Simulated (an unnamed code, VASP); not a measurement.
## Cross-check of SnS2 (Berndtite-2T) between VASP and the unnamed code

Aim: how closely do two programs agree when they are given the same cell, functional and k mesh? The cell is taken from a series of runs on this material, whose earlier steps may have relaxed, scaled, displaced or heated it; both programs get it as it stands.

Program: the unnamed code. Level of theory: plane waves, with VASP 6.6.1 beside it; LDA. Results are calculated unless marked as measured.

## Step 1: The starting structure

It takes space group P-3m1 (No. 164, trigonal). The conventional cell has a = 3.632 Å, b = 3.632 Å, c = 5.700 Å, α = 90.00°, β = 90.00°, γ = 120.00°. Nearest to Sn lie 6 S at 2.56 Å. S has 3 Sn at 2.56 Å nearest. Farther neighbours and most contacts between anions are not listed.

As a file:

```
Sn S
1.0
     3.63209    0.00000    0.00000
    -1.81604    3.14548    0.00000
     0.00000    0.00000    5.70002
Sn S
1 2
Cartesian
  0.0000 0.0000 0.0000
  0.0000 2.0970 1.4672
  1.8160 1.0485 4.2329
```

## Step 2: VASP: relaxation of cell and atoms, LDA

The relaxed volume is the usual yardstick between codes: in a stiff, nearly cubic crystal its relative difference is about their pressure difference at one cell divided by the bulk modulus.

Lines of VASP's logs that name or quote its potential files are left out.

File INCAR:

```
SYSTEM = SnS2
PREC = Accurate
ENCUT = 500
EDIFF = 1E-07
NELM = 120
ISMEAR = 0
SIGMA = 0.01
LREAL = .FALSE.
ALGO = Normal
GGA = PW92
NBANDS = 19
LORBIT = 11
LWAVE = .FALSE.
LCHARG = .FALSE.
ISIF = 3
IBRION = 2
NSW = 80
EDIFFG = -0.005
LASPH = .TRUE.
GGA_COMPAT = .FALSE.
NELMIN = 4
EFERMI = MIDGAP
KPAR = 2
```

File POSCAR:

```
SnS2
1.0
    3.6320860000      0.0000000000      0.0000000000
   -1.8160430000      3.1454790000      0.0000000000
    0.0000000000      0.0000000000      5.7000190000
Sn S
1 2
Direct
    0.0000000000      0.0000000000      0.0000000000
    0.3333333333      0.6666666667      0.2573944052
    0.6666666667      0.3333333333      0.7426055948
```

File KPOINTS:

```
Automatic mesh
0
Gamma
9 9 4
0 0 0
```

The projector-augmented-wave data sets are Sn_d and S (LDA family, release 64).

Run with:

```
$ mpirun -np 2 vasp_std
```

Numbers of over 12 decimals in the logs are rounded to 6 here.

The program printed:

```text
[banner, memory and clock lines left out]
running    2 mpi-ranks, on    1 nodes
 distrk:  each k-point on    1 cores,    2 groups
 distr:  one band on    1 cores,    1 groups

 POSCAR found type information on POSCAR SnS
 POSCAR found :  2 types and       3 ions
|                                                                             |
|               ----> ADVICE to this user running VASP <----                  |
|                                                                             |
|     You enforced a specific xc type in the INCAR file but a different       |
|     [... a line on the potential file left out ...]
|     I HOPE YOU KNOW WHAT YOU ARE DOING!                                     |
|                                                                             |

 LDA part: xc-table for (Slater(with rela. corr.)+PW92), standard interpolation
 POSCAR, INCAR and KPOINTS ok, starting setup
 FFT: planning ... GRIDC
 FFT: planning ... GRID_SOFT
 FFT: planning ... GRID
 WAVECAR not read
 entering main loop
       N       E                     dE             d eps       ncg     rms          rms(c)
DAV:   1     0.207024669354E+03    0.20702E+03   -0.12370E+04  1670   0.161E+03
DAV:   2     0.836399254718E+01   -0.19866E+03   -0.19185E+03  1777   0.407E+02
DAV:   3    -0.147100907653E+02   -0.23074E+02   -0.22302E+02  1972   0.120E+02
DAV:   4    -0.155673233514E+02   -0.85723E+00   -0.85529E+00  2053   0.242E+01
DAV:   5    -0.155903974588E+02   -0.23074E-01   -0.23071E-01  2337   0.403E+00    0.888E+00
DAV:   6    -0.151178323138E+02    0.47257E+00   -0.94086E-01  2500   0.108E+01    0.623E+00
DAV:   7    -0.150731222242E+02    0.44710E-01   -0.26285E-01  2040   0.326E+00    0.182E+00
DAV:   8    -0.150683432373E+02    0.47790E-02   -0.25657E-02  2186   0.156E+00    0.613E-01
DAV:   9    -0.150679325526E+02    0.41068E-03   -0.20251E-03  1866   0.345E-01    0.153E-01
DAV:  10    -0.150679276617E+02    0.48909E-05   -0.33394E-04  2142   0.125E-01    0.684E-02
DAV:  11    -0.150679285446E+02   -0.88291E-06   -0.23874E-05  1839   0.314E-02    0.129E-02
DAV:  12    -0.150679281928E+02    0.35182E-06   -0.20673E-06  2142   0.984E-03    0.948E-03
DAV:  13    -0.150679283198E+02   -0.12700E-06   -0.51034E-07  1962   0.708E-03    0.209E-03
DAV:  14    -0.150679283138E+02    0.60068E-08   -0.51837E-08  1045   0.156E-03
   1 F= -.15067928E+02 E0= -.15067928E+02  d E =-.150679E+02
 curvature:   0.00 expect dE= 0.000E+00 dE for cont linesearch  0.000E+00
 trial: gam= 0.00000 g(F)=  0.118E-04 g(S)=  0.109E-03 ort = 0.000E+00 (trialstep = 0.100E+01)
 search vector abs. value=  0.121E-03
 bond charge predicted
       N       E                     dE             d eps       ncg     rms          rms(c)
DAV:   1    -0.150688419581E+02   -0.91364E-03   -0.21268E-02  2107   0.226E+00    0.189E-01
DAV:   2    -0.150681280621E+02    0.71390E-03   -0.13548E-03  2152   0.607E-01    0.811E-02
DAV:   3    -0.150679330822E+02    0.19498E-03   -0.54532E-04  2164   0.367E-01    0.195E-02
DAV:   4    -0.150679285969E+02    0.44853E-05   -0.29731E-05  1732   0.512E-02    0.105E-02
DAV:   5    -0.150679259213E+02    0.26756E-05   -0.20078E-06  2533   0.151E-02    0.344E-03
DAV:   6    -0.150679257142E+02    0.20712E-06   -0.16860E-07  1188   0.450E-03    0.748E-04
DAV:   7    -0.150679257122E+02    0.20023E-08   -0.38227E-08   910   0.189E-03
   2 F= -.15067926E+02 E0= -.15067926E+02  d E =0.260164E-05
 trial-energy change:    0.000003  1 .order    0.000001   -0.000121    0.000122
 step:   0.4854(harm=  0.4970)  dis= 0.00026  next Energy=   -15.067957 (dE=-0.290E-04)
 bond charge predicted
       N       E                     dE             d eps       ncg     rms          rms(c)
DAV:   1    -0.150681995937E+02   -0.27388E-03   -0.56422E-03  2104   0.117E+00    0.972E-02
DAV:   2    -0.150680107662E+02    0.18883E-03   -0.35866E-04  2140   0.311E-01    0.418E-02
DAV:   3    -0.150679589938E+02    0.51772E-04   -0.14500E-04  2152   0.189E-01    0.997E-03
DAV:   4    -0.150679578058E+02    0.11881E-05   -0.79008E-06  1703   0.264E-02    0.533E-03
DAV:   5    -0.150679570968E+02    0.70901E-06   -0.52900E-07  2521   0.775E-03    0.177E-03
DAV:   6    -0.150679570414E+02    0.55395E-07   -0.42326E-08   904   0.231E-03
   3 F= -.15067957E+02 E0= -.15067957E+02  d E =-.287276E-04
 curvature:  -0.25 expect dE=-0.153E-06 dE for cont linesearch -0.151E-08
 trial: gam=-0.00201 g(F)=  0.474E-06 g(S)=  0.141E-06 ort = 0.857E-06 (trialstep = 0.897E+00)
 search vector abs. value=  0.612E-06
 reached required accuracy - stopping structural energy minimisation
```

Parts of OUTCAR (step 2):

```text
ion  position               nearest neighbor table
   1  0.000  0.000  0.000-   2 2.56   3 2.56   3 2.56   2 2.56   3 2.56   2 2.56
   2  0.333  0.667  0.257-   1 2.56   1 2.56   1 2.56
   3  0.667  0.333  0.743-   1 2.56   1 2.56   1 2.56

  LATTYP: Found a hexagonal cell.
 ALAT       =     3.6320860000
 C/A-ratio  =     1.5693513314

 Subroutine GETGRP returns: Found 12 space group operations
 (whereof 12 operations were pure point group operations)

The static configuration has the point symmetry D_3d.

 Found     43 irreducible k-points:

   k-points           NKPTS =     43   k-points in BZ     NKDIM =     43   number of bands    NBANDS=     19

   dimension x,y,z NGX =    28 NGY =   28 NGZ =   42
   dimension x,y,z NGXF=    56 NGYF=   56 NGZF=   84

   ENCUT  =  500.0 eV  36.75 Ry    6.06 a.u.   6.62  6.62 10.39*2*pi/ulx,y,z

   NELECT =      26.0000    total number of electrons

 k-points in reciprocal lattice and weights: Automatic mesh
   0.00000000  0.00000000  0.00000000       0.003
   0.11111111 -0.00000000  0.00000000       0.019
   0.22222222  0.00000000  0.00000000       0.019
   0.33333333 -0.00000000  0.00000000       0.019
   0.44444444  0.00000000  0.00000000       0.019
   0.11111111  0.11111111  0.00000000       0.019
   0.22222222  0.11111111  0.00000000       0.037
   0.33333333  0.11111111  0.00000000       0.037
   0.44444444  0.11111111  0.00000000       0.019
[...]
0.33333333  0.22222222  0.50000000       0.037
   0.33333333  0.33333333  0.50000000       0.006

 average (electrostatic) potential at core
       1-101.1342       2 -85.9046       3 -85.9046

 E-fermi :   5.7880

 k-point     1 :       0.0000    0.0000    0.0000
  band No.  band energies     occupation
    ...
      9       4.3911      2.00000
     10       4.3911      2.00000
     11       4.6454      2.00000
     12       4.6454      2.00000
     13       5.2247      2.00000
     14       6.8551      0.00000
     15       8.5084      0.00000
     16      10.4031      0.00000
     17      10.4031      0.00000
     18      14.1069      0.00000
    ...

 k-point     2 :       0.1111   -0.0000    0.0000
  band No.  band energies     occupation
    ...
      9       3.2047      2.00000
     10       3.8979      2.00000
     11       4.1249      2.00000
     12       4.8847      2.00000
     13       5.2170      2.00000
     14       7.6149      0.00000
     15       9.1499      0.00000
     16      10.1091      0.00000
     17      10.6437      0.00000
     18      13.4867      0.00000
    ...

 k-point     3 :       0.2222    0.0000    0.0000
  band No.  band energies     occupation
    ...
      9       1.6853      2.00000
     10       3.0173      2.00000
     11       3.2423      2.00000
     12       4.9498      2.00000
     13       5.0293      2.00000
     14       7.7662      0.00000
     15       9.5316      0.00000
     16      11.0026      0.00000
     17      11.0220      0.00000
     18      12.2627      0.00000
    ...

  Total       -0.0020916     -0.0020916     -0.0000498      0.0000000      0.0000000      0.0000000
  in kB       -0.0515184     -0.0515184     -0.0012258      0.0000000      0.0000000      0.0000000
  external PRESSURE =      -0.0347542 kB  Pullay stress =       0.0000000 kB

  energy-cutoff  :      500.00
  volume of cell :       65.05
      direct lattice vectors                 reciprocal lattice vectors
     3.630743802  0.000000000 -0.000000000     0.275425658  0.159017065 -0.000000000
    -1.815371901  3.144316622  0.000000000    -0.000000000  0.318034130  0.000000000
     0.000000000  0.000000000  5.697895148     0.000000000 -0.000000000  0.175503405

 POSITION                                       TOTAL-FORCE (eV/Angst)
 -----------------------------------------------------------------------------------
     -0.00000      0.00000      0.00000        -0.000000      0.000000      0.000000
     -0.00000      2.09621      1.46635         0.000000     -0.000000      0.002216
      1.81537      1.04811      4.23155        -0.000000      0.000000     -0.002216
 -----------------------------------------------------------------------------------
    total drift:                                0.000000     -0.000000     -0.000000

  FREE ENERGIE OF THE ION-ELECTRON SYSTEM (eV)
  ---------------------------------------------------
  free  energy   TOTEN  =       -15.0679570414 eV

  energy  without entropy=      -15.0679570414  energy(sigma->0) =      -15.06795704

 reached required accuracy - stopping structural energy minimisation

 total charge
# of ion       s       p       d       tot
------------------------------------------
    1        1.041   1.089  10.153  12.283
    2        1.367   2.324   0.000   3.691
    3        1.367   2.324   0.000   3.691
--------------------------------------------------
tot          3.774   5.738  10.153  19.665

[... 3 further parts left out ...]
```

The run keeps the 12 symmetry operations of its start, so it cannot find a distortion of lower symmetry.

## Step 3: unnamed code: relaxation of cell and atoms, LDA

The unnamed code runs on its default PAW (the set named soft_2) files.

The same cell, functional (in two slightly different forms) and mesh now go to the unnamed code, which takes its cutoff from its data sets.

File input.yaml:

```yaml
crystal:
  lattice:
    - [3.6320857797, 0.0, 0.0]
    - [-1.8160428898, 3.1454785539, 0.0]
    - [0.0, 0.0, 5.7000185248]
  atoms:
    - { symbol: Sn, position: [0.0, 0.0, 0.0] }
    - { symbol: S, position: [0.3333333333, 0.6666666667, 0.2573943986] }
    - { symbol: S, position: [0.6666666667, 0.3333333333, 0.7426056014] }
kpoints:
  mp_grid: { grid: [9, 9, 4] }
hamiltonian:
  xc: lda
scf:
  occupations: { method: fixed }
output:
  forces: true
  stress: true
  eigenvalues: true
relax:
  adjacent_minimum: "off"
  f_tol: 0.001
  max_steps: 60
  cell: { stress_tol: 0.01 }
```

Run with:

```
$ dft run input.yaml --threads 4 --pin off --max-ram 14336MiB --backend cpu --events-out ev --progress --plain --runs-dir out
```

The program printed:

```text
Engine: dft, aarch64-unknown-linux-gnu
Pseudopotentials: kind: paw
Pseudopotential: Sn, paw, valence charge 14, recommended cutoff 420 eV (normal), Sn.paw
Pseudopotential: S, paw, valence charge 6, recommended cutoff 420 eV (normal), S.paw
Functional definition: SPW92
  exchange = slater_x
  correlation = pw_c
Crystal: 3 atoms, lattice volume = 65.121 Å³
Basis set: ecut = 420 eV, 1243 PW (Γ)
Bands: 17, of which v1, the nominal top of the filled ones, is band 13 counted from 1 (12 counted from 0)
Symmetry: 12 space group operations
Space group: P-3m1 (ITA 164), of the structure as read, at distance tolerance 4.0e-5 Å
k-points: 43 of 324
Non-local potential: Sn, projectors of the file, l = 0: 2, l = 1: 2, l = 2: 2, l = 3: 2
Non-local potential: S, projectors of the file, l = 0: 2, l = 1: 2, l = 2: 2
PAW form: soft (Blöchl's): semilocal exchange-correlation on the pseudo side does not see the compensation charge
PAW frozen core: Sn, regenerated for the run's functional, and the local potential with it (the file was generated under x = pbe(κ = 0.804, μ = 0.219515), c = pbe(β = 0.066725))
PAW frozen core: S, regenerated for the run's functional, and the local potential with it (the file was generated under x = pbe(κ = 0.804, μ = 0.219515), c = pbe(β = 0.066725))
PAW one-centre angular grid: Sn, 590 points (default); XC on 64 Gauss nodes
PAW one-centre angular grid: S, 110 points (default); XC on 64 Gauss nodes
Initial density: superposition of atomic densities (neutral atoms: chi_scale 0, normalization atom), corrected by the library's trained network
Initial wavefunctions: pseudopotential atomic-orbital guess
Functional: x = slater, c = lda
SCF iter   1: F=—  HF=-7619.814138 eV  |F-HF|=—  |Δ(HF+E_count)|=         —  Δρ=7.66e-3  dr2=3.90e-2  ethr=1.77e-3  ⟨swp⟩=5.0  Hψ=3446  notcnv=0  defer=79
preconditioner: auto → Resta (q_TF=auto, 2.341 Å⁻¹)  ε∞=3.2  [insulator: Δε(μ)=1.037 eV  Ē_g=15.988 eV  n_scr=22 (ndim 8)  ℏωp=23.5 eV  f_vac=0.014  ε∞_Penn≈3.2]
SCF iter   2: F=—  HF=-7619.802265 eV  |F-HF|=—  |Δ(HF+E_count)|=   1.19e-2  Δρ=3.51e-3  dr2=5.29e-3  ethr=1.50e-4  ⟨swp⟩=2.0  Hψ=1178  notcnv=0  defer=83
SCF iter   3: F=—  HF=-7619.800664 eV  |F-HF|=—  |Δ(HF+E_count)|=   1.60e-3  Δρ=7.10e-4  dr2=2.59e-4  ethr=2.04e-5  ⟨swp⟩=2.0  Hψ=1379  notcnv=0  defer=83
SCF iter   4: F=—  HF=-7619.800604 eV  |F-HF|=—  |Δ(HF+E_count)|=   6.01e-5  Δρ=2.06e-4  dr2=2.41e-5  ethr=9.96e-7  ⟨swp⟩=2.0  Hψ=1141  notcnv=0  defer=83
SCF iter   5: F=—  HF=-7619.800602 eV  |F-HF|=—  |Δ(HF+E_count)|=   1.75e-6  Δρ=3.82e-5  dr2=1.21e-6  ethr=9.26e-8  ⟨swp⟩=2.3  Hψ=1249  notcnv=0  defer=5
SCF iter   6: F=-7619.800603 eV  HF=-7619.800603 eV  |F-HF|=4.07e-8  |Δ(HF+E_count)|=   2.54e-7  Δρ=1.10e-5  dr2=8.22e-8  ethr=3.85e-10  ⟨swp⟩=7.5  Hψ=4412  notcnv=0
SCF 1 converged in 6 iterations: F = -7619.800603 eV  dr2 = 8.22e-8
  greatest PAW one-centre occupation: 0.994 electrons in one spin orbital (limit 2), on the Sn atom at site 0 (counted from 0), in its partial waves of l = 2
relax step   1: F+E_penalty+E_count = -7619.80060255 eV  Δ(F+E_penalty+E_count) = +0.000e0 eV  max|allowed force component| = 1.376e-3 eV/Å  Δτ_max = 0.0000 Å  P = +0.001 GPa  Ω = 65.121 Å³  (6 SCF iters, dr2 threshold 1.00e-7 eV, accepted)
[...]
relax step   2: F+E_penalty+E_count = -7619.80060994 eV  Δ(F+E_penalty+E_count) = -7.389e-6 eV  max|allowed force component| = 2.452e-3 eV/Å  Δτ_max = 0.0008 Å  P = -0.001 GPa  Ω = 65.096 Å³  energy of the carried Pulay correction = +7.584e-6 eV  (5 SCF iters, dr2 threshold 1.18e-10 eV, rejected (line search))
[...]
relax step   3: F+E_penalty+E_count = -7619.80060562 eV  Δ(F+E_penalty+E_count) = -3.070e-6 eV  max|allowed force component| = 1.297e-4 eV/Å  Δτ_max = 0.0003 Å  P = -0.001 GPa  Ω = 65.113 Å³  energy of the carried Pulay correction = +2.503e-6 eV  (6 SCF iters, accepted)
[...]
relax step   4: F+E_penalty+E_count = -7619.80059870 eV  Δ(F+E_penalty+E_count) = +6.919e-6 eV  max|allowed force component| = 1.338e-4 eV/Å  Δτ_max = 0.0000 Å  P = -0.001 GPa  Ω = 65.113 Å³  stress off target by 3.96e-3 GPa  SCF on the basis re-selected at this cell (its energy is not comparable with the rows above)  (6 SCF iters)
basis re-selected at this cell: Δ(F+E_penalty+E_count) = +6.919e-6 eV, ΔP = +0.000 GPa vs the last step (what re-selecting the basis moved, of the pressure what is left beyond the Pulay correction that the steps carried, after the strain that the cell walked since its last selection, with what the two solves' SCF thresholds leave and, on support functions, any second-order correction that the steps lacked; it is no m [...]
SCF converged after 6 iterations
Free energy (F): -7619.800599 eV
Harris-Foulkes:  -7619.800599 eV  (|F-HF|=0.00e0)
Internal energy: -7619.800599 eV  (E = F + TS)
E sigma→0 (E₀):  -7619.800599 eV
Fermi energy:    7.053422 eV
--- Per-component energies (eV) ---
  E_band       = -110.612851
  E_kinetic    = 403.311859
  E_local      = -1498.464049  (includes V_loc(G=0)·N_el)
  E_nonlocal   = 33.370761
  E_hartree    = 799.584490
  E_xc         = -570.061354
  E_vxc        = -272.710315  (∫ρ·V_xc dr)
  E_paw        = -5138.372382  (= ΣΔE_a)
  E_vpaw       = -375.290120  (= ΣTr[D̂ρ^β])
  E_aug_tail   = 0.000002  (compensation charges beyond the density's cutoff)
  E_ewald      = -1649.901219
  E_core_change = 0.731293  (= ΣΔE_core)
  E_smearing   = -0.000000  (= −TS)
  E_closure    = 0.000000  (closes the sum)
  Σ components = -7619.800599   (vs F -7619.800599, Δ=0.00e0)
--- Forces (eV/Å), atoms counted from 1 ---
  atom   1  Sn     0.00000000    -0.00000000     0.00000000
  atom   2  S     -0.00000000    -0.00000000     0.00013375
  atom   3  S      0.00000000     0.00000000    -0.00013375
  max |Σ_I F_I| component: 1.85e-17 eV/Å
--- Stress (GPa, compression-positive) ---
        0.000565      -0.000000       0.000000
       -0.000000       0.000565      -0.000000
        0.000000      -0.000000      -0.003957
  P = ⅓ Tr σ = -0.0009 GPa (-0.009 kbar)
--- Band table (eV; the first three rows and the last of 43) ---
  k-point 0: bands = [... 9 lower, 6.2111, 6.4647, 6.4647, 7.0534, 8.6222, 10.3110, 12.1990, 12.1990]
  k-point 1: bands = [... 9 lower, 6.1340, 6.1340, 6.5803, 6.5803, 9.4559, 10.3735, 12.0123, 12.0123]
  k-point 2: bands = [... 9 lower, 6.0854, 6.0854, 6.6687, 6.6687, 9.9811, 10.4193, 11.8400, 11.8400]
  k-point 42: bands = [... 9 lower, 2.5787, 3.0754, 6.6363, 6.6363, 9.9561, 12.0027, 12.0027, 13.7266]
--- Relaxed structure (3 steps of the walk, 2 accepted, 1 SCFs on fresh bases) ---
  F+E_penalty+E_count = -7619.80059870 eV   max|allowed force component| = 1.338e-4 eV/Å   (the final SCF, on the basis selected at the relaxed cell)
  cell:  # Å, volume = 65.1126 Å³
    - [3.632077, -2.886740807186824e-11, 0]
    - [-1.816038, 3.145471, 0]
    - [0, 0, 5.699340]
  atoms:
    - { symbol: Sn, position: [0, 0, 0] }
    - { symbol: S, position: [0.333333, 0.666667, 0.257443] }
    - { symbol: S, position: [0.666667, 0.333333, 0.742557] }
```

Run time: 3.4 s. Hardware: 4 threads of Arm Neoverse V1, shared host; peak memory 0.37 GiB.

## Step 4: Side by side

Known differences besides the potentials themselves: fixed occupations in the unnamed code, narrow Gaussian smearing in VASP; the cutoff is 420 eV in the unnamed code and 500 eV in VASP; VASP's log shows a relativistic correction to its local exchange, the unnamed code's none; the unnamed code adds a Pulay correction to the stress that steers its cell, VASP none. Total energies have different zeros and are not compared.

Compared:

```csv
quantity,unnamed code,VASP,difference
volume (Å³),65.11,65.05,+0.10 %
"edge a after relaxation, in the typed setting (Å)",3.632,3.631,+0.04 %
"edge c after relaxation, in the typed setting (Å)",5.699,5.698,+0.02 %
```

## Step 5: Summary of results

| Property | Result |
| --- | --- |
| difference in volume (relaxation of cell and atoms, LDA) | 0.099 % |

What this shows: The difference in volume is 0.099 % (relaxation of cell and atoms, LDA), within the 1.2 % picked in this series as the mark of a large difference, as far as the stopping tolerances let one tell. Such differences can come from data sets, numerical settings and the points named under the comparisons, not from the functional's error against experiment.

[Lines on the potential files, build, host, timing and source positions are cut from VASP's logs without a mark.]

[Logs are printed without paths, hosts, clocks, repeated set-up lines and the standing remarks that a program may print on its own settings, such as how far it seeks lower states.]

[Hosts, paths, dates, database ids (printed as entryN), source tags and the programs' standing remarks are cut or masked in the printed files.]

[VASP runs that did not converge can be left out without a line of their own.]
